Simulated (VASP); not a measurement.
# NaAg2 (Fd-3m) in VASP: further runs, part 2 of 2

VASP 6.6.1. Earlier steps stand in the parts before.

### Step 5. Relaxation of cell and atoms, PBEsol, target pressure -2 GPa, at which the enthalpy is minimised

This run uses another cell than the first one, of 20.72 Å³/atom.

The input, INCAR:

```
SYSTEM = NaAg2
PREC = Accurate
ENCUT = 600
EDIFF = 1E-6
ISMEAR = -1
SIGMA = 0.1
LREAL = .FALSE.
LASPH = .TRUE.
NELM = 60
ALGO = Normal
ISIF = 3
LWAVE = .FALSE.
LCHARG = .FALSE.
GGA = PS
IBRION = 2
NSW = 80
EDIFFG = -0.02
PSTRESS = -20.0
```

The input, KPOINTS:

```
regular mesh
0
G
  5 5 5
  0 0 0
```

The input, POSCAR:

```
NaAg2
1.0
    0.0000000000      3.9615000000      3.9615000000
    3.9615000000      0.0000000000      3.9615000000
    3.9615000000      3.9615000000      0.0000000000
Na Ag
2 4
Direct
    0.0000000000      0.0000000000      0.0000000000
    0.2500000000      0.2500000000      0.2500000000
    0.6250000000      0.6250000000      0.6250000000
    0.1250000000      0.6250000000      0.6250000000
    0.6250000000      0.6250000000      0.1250000000
    0.6250000000      0.1250000000      0.6250000000
```

Potentials or basis: VASP PAW PBE potentials, release 64 (Na_pv, Ag).

Run with:

```sh
$ cat potpaw_PBE.64/Na_pv/POTCAR potpaw_PBE.64/Ag/POTCAR > POTCAR
$ mpirun -np 1 vasp_std > vasp.out
```

OUTCAR:

```text
SYSTEM = NaAg2
   PREC = Accurate
   ENCUT = 600
   EDIFF = 1E-6
   ISMEAR = -1
   LREAL = .FALSE.
   LASPH = .TRUE.
   NELM = 60
   ISIF = 3
   GGA = PS
   IBRION = 2
   NSW = 80
   EDIFFG = -0.02
   PSTRESS = -20.0

 ion  position               nearest neighbor table
   1  0.000  0.000  0.000-
   2  0.250  0.250  0.250-
   3  0.625  0.625  0.625-   4 2.80   5 2.80   6 2.80   5 2.80   6 2.80   4 2.80
   4  0.125  0.625  0.625-   3 2.80   5 2.80   6 2.80   3 2.80   5 2.80   6 2.80
   5  0.625  0.625  0.125-   3 2.80   3 2.80   4 2.80   6 2.80   6 2.80   4 2.80
   6  0.625  0.125  0.625-   3 2.80   5 2.80   3 2.80   4 2.80   5 2.80   4 2.80

  LATTYP: Found a face centered cubic cell.
 ALAT       =     7.9230000000

  Lattice vectors:

 A1 = (   0.0000000000,   3.9615000000,   3.9615000000)
 A2 = (   3.9615000000,   0.0000000000,   3.9615000000)
 A3 = (   3.9615000000,   3.9615000000,   0.0000000000)

Analysis of symmetry for initial positions (statically):
=====================================================================
 Subroutine PRICEL returns:
 Original cell was already a primitive cell.

 Routine SETGRP: Setting up the symmetry group for a
 face centered cubic supercell.

 Subroutine GETGRP returns: Found 48 space group operations
 (whereof 24 operations were pure point group operations)
 out of a pool of 48 trial point group operations.

The static configuration has the point symmetry T_d .
 The point group associated with its full space group is O_h .

Analysis of symmetry for dynamics (positions and initial velocities):
=====================================================================
 Subroutine PRICEL returns:
 Original cell was already a primitive cell.

 Routine SETGRP: Setting up the symmetry group for a
 face centered cubic supercell.

 Subroutine GETGRP returns: Found 48 space group operations
 (whereof 24 operations were pure point group operations)
 out of a pool of 48 trial point group operations.

The dynamic configuration has the point symmetry T_d .
 The point group associated with its full space group is O_h .

 Subroutine INISYM returns: Found 48 space group operations
 (whereof 24 operations are pure point group operations),
 and found     1 'primitive' translations

----------------------------------------------------------------------------------------

                                     Primitive cell

  volume of cell :     124.3395

  direct lattice vectors                    reciprocal lattice vectors
[... 117 lines left out ...]
   NGX = 23   NGY = 23   NGZ = 23

--------------------------------------- Ionic step        1  -------------------------------------------

 number of electron      58.0000006 magnetization

 Free energy of the ion-electron system (eV)
  ---------------------------------------------------
  ext. energy  EPLUGINS =         0.00000000
  ---------------------------------------------------
  free energy    TOTEN  =       -16.45862065 eV

  energy without entropy =      -16.43188054  energy(sigma->0) =      -16.44525059

------------------------ aborting loop because EDIFF is reached ----------------------------------------

  FORCE on cell =-STRESS in cart. coord.  units (eV):
  Direction    XX          YY          ZZ          XY          YZ          ZX
  --------------------------------------------------------------------------------------
  -------------------------------------------------------------------------------------
  Total       -1.2966384     -1.2966384     -1.2966384      0.0000000      0.0000000     -0.0000000
  in kB      -16.7078465    -16.7078465    -16.7078465      0.0000000      0.0000000     -0.0000000
  external PRESSURE =       3.2921535 kB  Pullay stress =     -20.0000000 kB

 VOLUME and BASIS-vectors are now :
 -----------------------------------------------------------------------------
  energy-cutoff  :      600.00
  volume of cell :      124.34
      direct lattice vectors                 reciprocal lattice vectors
     0.000000000  3.961500000  3.961500000    -0.126214818  0.126214818  0.126214818
     3.961500000  0.000000000  3.961500000     0.126214818 -0.126214818  0.126214818
     3.961500000  3.961500000  0.000000000     0.126214818  0.126214818 -0.126214818

 POSITION                                       TOTAL-FORCE (eV/Angst)
 -----------------------------------------------------------------------------------
      0.00000      0.00000      0.00000         0.000000     -0.000000      0.000000
      1.98075      1.98075      1.98075        -0.000000      0.000000     -0.000000
      4.95188      4.95188      4.95188         0.000000      0.000000      0.000000
      4.95188      2.97113      2.97113         0.000000      0.000000      0.000000
      2.97113      2.97113      4.95188         0.000000      0.000000      0.000000
      2.97113      4.95188      2.97113         0.000000      0.000000      0.000000
 -----------------------------------------------------------------------------------
    total drift:                                0.000000      0.000000     -0.000000

  FREE ENERGIE OF THE ION-ELECTRON SYSTEM (eV)
  ---------------------------------------------------
  free  energy   TOTEN  =       -16.4586206459 eV

  energy  without entropy=      -16.4318805413  energy(sigma->0) =      -16.44525059

  enthalpy is  TOTEN    =       -18.0107517058 eV   P V=       -1.5521310599

--------------------------------------- Ionic step        2  -------------------------------------------

 number of electron      58.0000011 magnetization

 Free energy of the ion-electron system (eV)
  ---------------------------------------------------
  ext. energy  EPLUGINS =         0.00000000
  ---------------------------------------------------
  free energy    TOTEN  =       -16.44986353 eV

  energy without entropy =      -16.42313029  energy(sigma->0) =      -16.43649691

 E-fermi :   4.8886     XC(G=0): -10.1211

 val. band max:        4.3053025948   @ k =   0.4000   0.2000   0.0000
 cond. band min:       4.9637962830   @ k =   0.4000   0.4000   0.0000
 fundamental gap:      0.6584936882
 Fermi energy:         4.8886097194

 k-point     1 :       0.0000    0.0000    0.0000
  band No.  band energies     occupation
      1     -19.2372      2.00000
      2     -19.2372      2.00000
      3     -19.2372      2.00000
      4     -19.2132      2.00000
      5     -19.2132      2.00000
      6     -19.2132      2.00000
[... 359 lines left out ...]
     33       8.4818      0.00000
     34      10.0142      0.00000

------------------------ aborting loop because EDIFF is reached ----------------------------------------

  FORCE on cell =-STRESS in cart. coord.  units (eV):
  Direction    XX          YY          ZZ          XY          YZ          ZX
  --------------------------------------------------------------------------------------
  -------------------------------------------------------------------------------------
  Total       -1.5498150     -1.5498150     -1.5498150     -0.0000000      0.0000000     -0.0000000
  in kB      -19.8475875    -19.8475875    -19.8475875     -0.0000000      0.0000000     -0.0000000
  external PRESSURE =       0.1524125 kB  Pullay stress =     -20.0000000 kB

 VOLUME and BASIS-vectors are now :
 -----------------------------------------------------------------------------
  energy-cutoff  :      600.00
  volume of cell :      125.11
      direct lattice vectors                 reciprocal lattice vectors
     0.000000000  3.969638007  3.969638007    -0.125956069  0.125956069  0.125956069
     3.969638007  0.000000000  3.969638007     0.125956069 -0.125956069  0.125956069
     3.969638007  3.969638007 -0.000000000     0.125956069  0.125956069 -0.125956069

 POSITION                                       TOTAL-FORCE (eV/Angst)
 -----------------------------------------------------------------------------------
      3.96964      7.93928      3.96964        -0.000000     -0.000000     -0.000000
      1.98482      1.98482      1.98482         0.000000      0.000000      0.000000
      4.96205      4.96205      4.96205         0.000000      0.000000     -0.000000
      4.96205      2.97723      2.97723         0.000000      0.000000     -0.000000
      2.97723      2.97723      4.96205         0.000000      0.000000     -0.000000
      2.97723      4.96205      2.97723         0.000000      0.000000     -0.000000
 -----------------------------------------------------------------------------------
    total drift:                                0.000000      0.000000      0.000000

  FREE ENERGIE OF THE ION-ELECTRON SYSTEM (eV)
  ---------------------------------------------------
  free  energy   TOTEN  =       -16.4498635338 eV

  energy  without entropy=      -16.4231302882  energy(sigma->0) =      -16.43649691

  enthalpy is  TOTEN    =       -18.0115797656 eV   P V=       -1.5617162318

 reached required accuracy - stopping structural energy minimisation
```

It took 45 s on 1 thread of Intel Xeon 6975P-C (Granite Rapids), shared host; peak memory 0.32 GiB.

What came out:

```yaml
Free_energy: -16.4499 eV
Relaxed_volume: 20.85 Å³/atom
Relaxed_cell: a = 5.614 Å, b = 5.614 Å, c = 5.614 Å, α = 60.00°, β = 60.00°, γ = 60.00°
Space_group_after_relaxing_to_0.1_Å: Fd-3m (No. 227)
Energy_change_on_relaxing_the_run_minimises_the_enthalpy: +1.5 meV/atom
Ionic_steps: 2
Pressure_after_relaxing: -2.0 GPa
Band_gap_on_the_k_mesh: zero (bands 29 and 30 overlap by 1.79 eV)
```

Step by step:
```csv
step,energy change (eV),largest force (eV/Å),pressure (GPa),volume (Å³)
1,0.0000,0.0000,-1.67,124.34
2,0.0088,0.0000,-1.98,125.11
```

Final structure:
```
Na Ag
1.0
     0.00000    3.96964    3.96964
     3.96964    0.00000    3.96964
     3.96964    3.96964    0.00000
Na Ag
2 4
Direct
  0.00000 0.00000 0.00000
  0.25000 0.25000 0.25000
  0.62500 0.62500 0.62500
  0.12500 0.62500 0.62500
  0.62500 0.62500 0.12500
  0.62500 0.12500 0.62500
```

Caveat: the cell is relaxed towards a set pressure, so the run minimises the enthalpy, not the energy; the PAW data sets were made with another functional, which shifts forces and pressure a little. Zero-point motion and thermal expansion aren't in these numbers.

### Step 6. Summary

| task | cell | cutoff (eV) | gap on the mesh (eV) | pressure (GPa) |
| --- | --- | --- | --- | --- |
| single point | a = 5.489 Å, angles 60.0°, 6 atoms | 520 | none | 1.9 |
| single point | a = 5.547 Å, angles 60.0°, 6 atoms | 520 | none | -0.1 |
| single point | a = 5.618 Å, angles 60.0°, 6 atoms | 520 | none | -2.1 |
| relaxation of cell and atoms | relaxed to -2 GPa from a = 5.602 Å, angles 60.0°, 6 atoms | 600 | none | -2.0 |

Alike in all rows: level PBEsol; potentials or basis VASP PAW PBE potentials, release 64 (Na_pv, Ag); no spin polarisation; k mesh 5 × 5 × 5; smearing fermi-dirac 0.1 eV.

Caveats: the PAW data sets were made with another functional, which shifts forces and pressure a little; the cell is relaxed towards a set pressure, so the run minimises the enthalpy, not the energy (at least some runs).

Total energies depend on the potentials used, so only differences within one code and one set of settings carry meaning.
